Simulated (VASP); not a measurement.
# CsKICl (P2/m) in VASP: single point with PBEsol

Aim: the single point of CsKICl with PBEsol.

Program: VASP 6.6.1. These are calculated values, not measurements. Logs are shortened: lines on timing, memory, paths and dates and some standing lists are left out, and cuts for length are marked.

**1. The cell of the first run**

Symmetry: P2/m, No. 10, monoclinic system. Conventional cell: a = 4.996 Å, b = 4.991 Å, c = 7.517 Å, α = 90.00°, β = 95.01°, γ = 90.00°. Within 4.6 Å of K (site symmetry 2/m) lie 4 I at 3.53 Å and 2 Cl at 3.76 Å. Cs (site symmetry 2/m) has 4 Cl at 3.53 Å and 2 I at 3.76 Å within 4.6 Å. I (site symmetry 2/m) has 4 K at 3.53 Å and 2 Cs at 3.76 Å within 4.6 Å. Cl (site symmetry 2/m) has 4 Cs at 3.53 Å and 2 K at 3.76 Å within 4.6 Å.

**2. Single point, PBEsol (strain +0.0875 x Voigt [0, 0, 0, 1, 0, 0])**

INCAR

```
SYSTEM = CsKICl
PREC = Accurate
ENCUT = 500
EDIFF = 1E-6
ISMEAR = 0
SIGMA = 0.05
LREAL = .FALSE.
LASPH = .TRUE.
NELM = 120
ALGO = Normal
ISIF = 2
LWAVE = .FALSE.
LCHARG = .TRUE.
GGA = PS
LELF = .TRUE.
LVHAR = .TRUE.
NBANDS = 24
GGA_COMPAT = .FALSE.
```

KPOINTS

```
regular mesh
0
G
  6 6 4
  0 0 0
```

POSCAR

```
CsKICl
1.0
    4.9911130000      0.0000000000      0.0000000000
    0.0000000000      4.9911130000      0.2183611938
    0.0000000000      0.3285370812      7.5094190000
K Cs I Cl
1 1 1 1
Direct
    0.0000000000      0.0000000000      0.0000000000
    0.5000000000      0.5000000000      0.5000000000
    0.5000000000      0.5000000000      0.0000000000
    0.0000000000      0.0000000000      0.5000000000
```

Potentials or basis: VASP PAW PBE potentials, release 64 (K_sv, Cs_sv, I, Cl).

Started as:

```console
$ cat potpaw_PBE.64/K_sv/POTCAR potpaw_PBE.64/Cs_sv/POTCAR potpaw_PBE.64/I/POTCAR potpaw_PBE.64/Cl/POTCAR > POTCAR
$ mpirun -np 1 vasp_std > vasp.out
```

OUTCAR:

```text
SYSTEM = CsKICl
   PREC = Accurate
   ENCUT = 500
   EDIFF = 1E-6
   ISMEAR = 0
   LREAL = .FALSE.
   LASPH = .TRUE.
   NELM = 120
   ISIF = 2
   GGA = PS

 ion  position               nearest neighbor table
   1  0.000  0.000  0.000-   3 3.53   3 3.53   3 3.53   3 3.53
   2  0.500  0.500  0.500-
   3  0.500  0.500  0.000-   1 3.53   1 3.53   1 3.53   1 3.53
   4  0.000  0.000  0.500-

  LATTYP: Found a simple monoclinic cell.
 ALAT       =     4.9958873676
 B/A-ratio  =     0.9990443404
 C/A-ratio  =     1.5045580014
 COS(beta)  =    -0.0873328395

  Lattice vectors:

 A1 = (   0.0000000000,   4.9911130000,   0.2183611938)
 A2 = (   4.9911130000,   0.0000000000,   0.0000000000)
 A3 = (   0.0000000000,  -0.3285370812,  -7.5094190000)

Analysis of symmetry for initial positions (statically):
=====================================================================
 Subroutine PRICEL returns:
 Original cell was already a primitive cell.

 Routine SETGRP: Setting up the symmetry group for a
 simple monoclinic supercell.

 Subroutine GETGRP returns: Found  4 space group operations
 (whereof  4 operations were pure point group operations)
 out of a pool of  4 trial point group operations.

The static configuration has the point symmetry C_2h.

Analysis of symmetry for dynamics (positions and initial velocities):
=====================================================================
 Subroutine PRICEL returns:
 Original cell was already a primitive cell.

 Routine SETGRP: Setting up the symmetry group for a
 simple monoclinic supercell.

 Subroutine GETGRP returns: Found  4 space group operations
 (whereof  4 operations were pure point group operations)
 out of a pool of  4 trial point group operations.

The dynamic configuration has the point symmetry C_2h.

 Subroutine INISYM returns: Found  4 space group operations
 (whereof  4 operations are pure point group operations),
 and found     1 'primitive' translations

----------------------------------------------------------------------------------------

                                     Primitive cell

  volume of cell :     186.7106

  direct lattice vectors                    reciprocal lattice vectors
     4.991113000  0.000000000  0.000000000     0.200356113  0.000000000  0.000000000
     0.000000000  4.991113000  0.218361194     0.000000000  0.200740343 -0.008782390
     0.000000000  0.328537081  7.509419000     0.000000000 -0.005837189  0.133421472

  length of vectors
     4.991113000  4.995887368  7.516602313     0.200356113  0.200932365  0.133549099

  position of ions in fractional coordinates (direct lattice)
     0.000000000  0.000000000  0.000000000
     0.500000000  0.500000000  0.500000000
     0.500000000  0.500000000  0.000000000
     0.000000000  0.000000000  0.500000000

  ion indices of the primitive-cell ions
   primitive index   ion index
                 1           1
                 2           2
                 3           3
                 4           4

----------------------------------------------------------------------------------------

 KPOINTS: regular mesh

Automatic generation of k-mesh.
 Grid dimensions read from file:
 generate k-points for:    6    6    4

 Generating k-lattice:

  Cartesian coordinates                     Fractional coordinates (reciprocal lattice)
     0.033392685  0.000000000  0.000000000     0.166666667  0.000000000  0.000000000
     0.000000000  0.033456724 -0.001463732     0.000000000  0.166666667  0.000000000
     0.000000000 -0.001459297  0.033355368     0.000000000  0.000000000  0.250000000

  Length of vectors
     0.033392685  0.033488728  0.033387275

  Shift w.r.t. Gamma in fractional coordinates (k-lattice)
     0.000000000  0.000000000  0.000000000

 Subroutine IBZKPT returns following result:
 ===========================================

 Found     56 irreducible k-points:

 Following reciprocal coordinates:
            Coordinates               Weight
  0.000000  0.000000  0.000000      1.000000
  0.166667  0.000000  0.000000      2.000000
  0.333333  0.000000  0.000000      2.000000
  0.500000  0.000000  0.000000      1.000000
  0.000000  0.166667 -0.000000      2.000000
  0.166667  0.166667 -0.000000      4.000000
[... 16 lines left out ...]
  0.333333  0.166667  0.250000      4.000000
  0.500000  0.166667  0.250000      2.000000
 [... further k-points ...]
   k-points           NKPTS =     56   k-points in BZ     NKDIM =     56   number of bands    NBANDS=     24
   number of dos      NEDOS =    301   number of ions     NIONS =      4
   total plane-waves  NPLWV =  72576
   dimension x,y,z NGX =    36 NGY =   36 NGZ =   56
   dimension x,y,z NGXF=    72 NGYF=   72 NGZF=  112
   ions per type =               1   1   1   1
   NGX,Y,Z   is equivalent  to a cutoff of  11.99, 11.98, 12.39 a.u.
   NGXF,Y,Z  is equivalent  to a cutoff of  23.98, 23.96, 24.77 a.u.
 SYSTEM =  CsKICl
   PREC   = accura    normal or accurate (medium, high low for compatibility)
   ISTART =      0    job   : 0-new  1-cont  2-samecut
   ICHARG =      2    charge: 1-file 2-atom 10-const
   ISPIN  =      1    spin polarized calculation?
   LNONCOLLINEAR =      F non collinear calculations
   LSORBIT =      F    spin-orbit coupling
   LASPH  =      T    aspherical Exc in radial PAW
   ENCUT  =  500.0 eV  36.75 Ry    6.06 a.u.   9.10  9.11 13.70*2*pi/ulx,y,z
   NELM   =    120;   NELMIN=  2; NELMDL= -5     # of ELM steps
   EDIFF  = 0.1E-05   stopping-criterion for ELM
   LREAL  =      F    real-space projection
   EDIFFG = 0.1E-04   stopping-criterion for IOM
   NSW    =      0    number of steps for IOM
   IBRION =     -1    ionic relax: 0-MD 1-quasi-New 2-CG
   NFREE  =      0    steps in history (QN), initial steepest desc. (CG)
   ISIF   =      2    stress and relaxation
   ISYM   =      2    0-nonsym 1-usesym 2-fastsym
   POTIM  = 0.5000    time-step for ionic-motion
   TEBEG  =    0.0;   TEEND  =   0.0 temperature during run
   PSTRESS=    0.0 pullay stress
   NELECT =      32.0000    total number of electrons
   NUPDOWN=      -1.0000    fix difference up-down
   EMIN   =  10.00;   EMAX   =-10.00  energy-range for DOS
   EFERMI =   0.00;   METHOD = LEGACY
   ISMEAR =     0;   SIGMA  =   0.05  broadening in eV -4-tet -1-fermi 0-gaus
   EFERMI_NEDOS =   21; number of points for ismear=-14 and -15
   IALGO  =     38    algorithm
   IMIX   =      4    mixing-type and parameters
     AMIX     =   0.40;   BMIX     =  1.00
     AMIX_MAG =   1.60;   BMIX_MAG =  1.00
  volume/ion in A,a.u.               =      46.68       315.00
  Fermi-wavevector in a.u.,A,eV,Ry     =   0.909359  1.718438 11.251105  0.826933
  Thomas-Fermi vector in A             =   2.033394
   LORBIT       =      0    0 simple, 1 ext, 2 COOP (PROOUT), +10 PAW based schemes
   GGA     = PS    functional components
   LHFCALC =     F    Hartree Fock is set to
   AEXX    =    0.0000 exact exchange contribution
   IVDW    =     0    specifies the selected vdW correction
   LEPSILON=     F    determine dielectric tensor
   LRPA    =     F    only Hartree local field effects (RPA)
 non-spin polarized calculation
 Gauss-broadening in eV      SIGMA  =   0.05
  energy-cutoff  :      500.00
  volume of cell :      186.71
 maximum number of plane-waves:      4772
   NGX = 19   NGY = 19   NGZ = 27

 number of electron      31.9999997 magnetization

 Free energy of the ion-electron system (eV)
  ---------------------------------------------------
  ext. energy  EPLUGINS =         0.00000000
  ---------------------------------------------------
  free energy    TOTEN  =       -12.49836664 eV

  energy without entropy =      -12.49836664  energy(sigma->0) =      -12.49836664

 E-fermi :  -0.9365     XC(G=0):  -7.0531

 val. band max:       -1.2615213200   @ k =   0.5000   0.5000   0.0000
 cond. band min:       2.7096008294   @ k =   0.0000   0.0000   0.0000
 fundamental gap:      3.9711221494
 Fermi energy:        -0.9364504115

 k-point     1 :       0.0000    0.0000    0.0000
  band No.  band energies     occupation
      1     -29.7355      2.00000
      2     -20.5833      2.00000
      3     -13.2940      2.00000
      4     -13.2860      2.00000
      5     -13.2696      2.00000
      6     -13.2554      2.00000
[... 16 lines left out ...]
     23       5.7947      0.00000
     24       6.1620      0.00000

 k-point     2 :       0.1667    0.0000    0.0000
  band No.  band energies     occupation
      1     -29.7353      2.00000
      2     -20.5807      2.00000
      3     -13.3098      2.00000
      4     -13.2927      2.00000
      5     -13.2686      2.00000
      6     -13.2640      2.00000
[... 16 lines left out ...]
     23       5.9994      0.00000
     24       6.4501      0.00000

 k-point     3 :       0.3333    0.0000    0.0000
  band No.  band energies     occupation
      1     -29.7350      2.00000
      2     -20.5754      2.00000
      3     -13.3548      2.00000
      4     -13.2903      2.00000
      5     -13.2814      2.00000
      6     -13.2664      2.00000
[... 16 lines left out ...]
     23       6.3715      0.00000
     24       6.7412      0.00000

 k-point     4 :       0.5000    0.0000    0.0000
  band No.  band energies     occupation
      1     -29.7348      2.00000
      2     -20.5728      2.00000
      3     -13.3761      2.00000
      4     -13.2901      2.00000
      5     -13.2891      2.00000
      6     -13.2652      2.00000
[... 16 lines left out ...]
     23       6.8345      0.00000
     24       7.0349      0.00000

 k-point     5 :       0.0000    0.1667   -0.0000
  band No.  band energies     occupation
      1     -29.7353      2.00000
      2     -20.5807      2.00000
      3     -13.3120      2.00000
      4     -13.2843      2.00000
      5     -13.2748      2.00000
      6     -13.2640      2.00000
[... 451 lines left out ...]
 k-point    22 :       0.1667    0.1667    0.2500
  band No.  band energies     occupation
      1     -29.7351      2.00000
      2     -20.5781      2.00000
      3     -13.3445      2.00000
      4     -13.3160      2.00000
      5     -13.2913      2.00000
      6     -13.1991      2.00000
[... 16 lines left out ...]
     23       6.3539      0.00000
     24       6.7304      0.00000

 k-point    23 :       0.3333    0.1667    0.2500
  band No.  band energies     occupation
      1     -29.7348      2.00000
      2     -20.5732      2.00000
      3     -13.3478      2.00000
      4     -13.3447      2.00000
      5     -13.2893      2.00000
      6     -13.2030      2.00000
[... 16 lines left out ...]
     23       6.6878      0.00000
     24       6.8455      0.00000

 k-point    24 :       0.5000    0.1667    0.2500
  band No.  band energies     occupation
      1     -29.7346      2.00000
      2     -20.5707      2.00000
      3     -13.3603      2.00000
      4     -13.3497      2.00000
      5     -13.2866      2.00000
      6     -13.2048      2.00000
[... 16 lines left out ...]
     23       6.9727      0.00000
     24       7.0148      0.00000

 [... further k-points ...]

------------------------ aborting loop because EDIFF is reached ----------------------------------------

  FORCE on cell =-STRESS in cart. coord.  units (eV):
  Direction    XX          YY          ZZ          XY          YZ          ZX
  --------------------------------------------------------------------------------------
  -------------------------------------------------------------------------------------
  Total       -0.8719965     -0.9590897     -0.7577914      0.0000000     -0.3583965      0.0000000
  in kB       -7.4826639     -8.2300168     -6.5026619      0.0000000     -3.0754260      0.0000000
  external PRESSURE =      -7.4051142 kB  Pullay stress =       0.0000000 kB

 VOLUME and BASIS-vectors are now :
 -----------------------------------------------------------------------------
  energy-cutoff  :      500.00
  volume of cell :      186.71
      direct lattice vectors                 reciprocal lattice vectors
     4.991113000  0.000000000  0.000000000     0.200356113  0.000000000  0.000000000
     0.000000000  4.991113000  0.218361194     0.000000000  0.200740343 -0.008782390
     0.000000000  0.328537081  7.509419000     0.000000000 -0.005837189  0.133421472

 POSITION                                       TOTAL-FORCE (eV/Angst)
 -----------------------------------------------------------------------------------
      0.00000      0.00000      0.00000         0.000000     -0.000000      0.000000
      2.49556      2.65983      3.86389         0.000000      0.000000      0.000000
      2.49556      2.49556      0.10918         0.000000     -0.000000      0.000000
      0.00000      0.16427      3.75471         0.000000     -0.000000      0.000000
 -----------------------------------------------------------------------------------
    total drift:                               -0.000000      0.000000      0.000000

  FREE ENERGIE OF THE ION-ELECTRON SYSTEM (eV)
  ---------------------------------------------------
  free  energy   TOTEN  =       -12.4983666414 eV

  energy  without entropy=      -12.4983666414  energy(sigma->0) =      -12.49836664
```

It took 4.2 min on 1 thread of AMD EPYC 7R43 (Zen 3), shared host; peak memory 0.38 GiB.

Results:

```yaml
Free_energy: -12.4984 eV
Pressure: -0.7 GPa
Band_gap_on_the_k_mesh: 3.97 eV, indirect (least direct gap 3.99 eV)
```

Stress tensor (GPa, compression positive):
```
-0.75  0.00  0.00
 0.00 -0.82 -0.31
 0.00 -0.31 -0.65
```

Caveat: the cell differs from its parent crystal (strain +0.0875 x Voigt [0, 0, 0, 1, 0, 0]); the PAW data sets were made with another functional, which shifts forces and pressure a little; spin-orbit coupling is left out, which moves the levels of the heavy elements. A k mesh can miss the band edges.
